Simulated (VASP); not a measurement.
# AgCl: GW0, energies updated in G on PBE, by spin-orbit coupling

AgCl, Fm-3m (no. 225), 2 atoms in the cell.

| Spin-orbit coupling | Quasiparticle gap on the mesh (eV) | Gap of the starting point on the mesh (eV) | Quasiparticle gap at the zone centre (eV) | Starting gap at the zone centre (eV) | Correction of the gap between the band edges on the mesh (eV) | Time (s) |
|---|---|---|---|---|---|---|
| no | 2.97 | 1.30 | 4.71 | 3.36 | 1.67 | 18 |
| yes | 2.95 | 1.26 | 4.67 | 3.29 | 1.69 | 86 |

Limits: the gaps are those between levels on the mesh, so a band edge that lies off it isn't seen; an odd mesh misses the points of the zone boundary, where band edges often lie; the gap still moves in the last iteration.

## Input of the first row

INCAR.step1:
```
SYSTEM = AgCl
  PREC = Accurate
  ENCUT = 300
  ISMEAR = 0
  SIGMA = 0.05
  LASPH = .True.
  LREAL = .False.
  GGA = PE
  ALGO = Normal
  EDIFF = 1E-8
  NELM = 150
  LWAVE = .True.
  LCHARG = .False.
  KPAR = 4
```

INCAR.step2, as INCAR.step1 but for:
```
- ALGO = Normal
- NELM = 150
+ ALGO = Exact
+ NELM = 1
+ ISTART = 1
+ NBANDS = 116
+ LOPTICS = .True.
```

INCAR.step3:
```
SYSTEM = AgCl
  PREC = Accurate
  ENCUT = 300
  ISMEAR = 0
  SIGMA = 0.05
  LASPH = .True.
  LREAL = .False.
  GGA = PE
  ALGO = EVGW0
  NBANDS = 116
  NBANDSGW = 13
  ENCUTGW = 130
  NOMEGA = 96
  PRECFOCK = Fast
  ISTART = 1
  LWAVE = .False.
  LCHARG = .False.
  NELMGW = 3
  OMEGAMAX = 20
  KPAR = 4
```

KPOINTS:
```
k-points
0
Gamma
  3 3 3
```

POSCAR:
```
AgCl
1.0
    0.0000000000      2.7350000000      2.7350000000
    2.7350000000      0.0000000000      2.7350000000
    2.7350000000      2.7350000000      0.0000000000
Ag Cl
1 1
Direct
    0.0000000000      0.0000000000      0.0000000000
    0.5000000000      0.5000000000      0.5000000000
```

Commands (each step's output is kept before the next begins):
```
cat potpaw_PBE.64/Ag_GW/POTCAR potpaw_PBE.64/Cl_GW/POTCAR > POTCAR
cp INCAR.step1 INCAR
mpirun -np 4 vasp_std > vasp.out
cp INCAR.step2 INCAR
mpirun -np 4 vasp_std > vasp.out
cp INCAR.step3 INCAR
mpirun -np 4 vasp_std > vasp.out
```

Changes of the last row against the first:
```
(step 1)
+ LSORBIT = True
+ GGA_COMPAT = False
+ MAGMOM = 0 0 0 0 0 0
(step 2)
- NBANDS = 116
+ LSORBIT = True
+ GGA_COMPAT = False
+ MAGMOM = 0 0 0 0 0 0
+ NBANDS = 236
(step 3)
- NBANDS = 116
- NBANDSGW = 13
+ LSORBIT = True
+ GGA_COMPAT = False
+ MAGMOM = 0 0 0 0 0 0
+ NBANDS = 236
+ NBANDSGW = 26
- mpirun -np 4 vasp_std > vasp.out
+ mpirun -np 4 vasp_ncl > vasp.out
```

VASP 6.6.1 took 18 s on 4 cores (Intel Xeon 6975P-C (Granite Rapids)), a shared host.
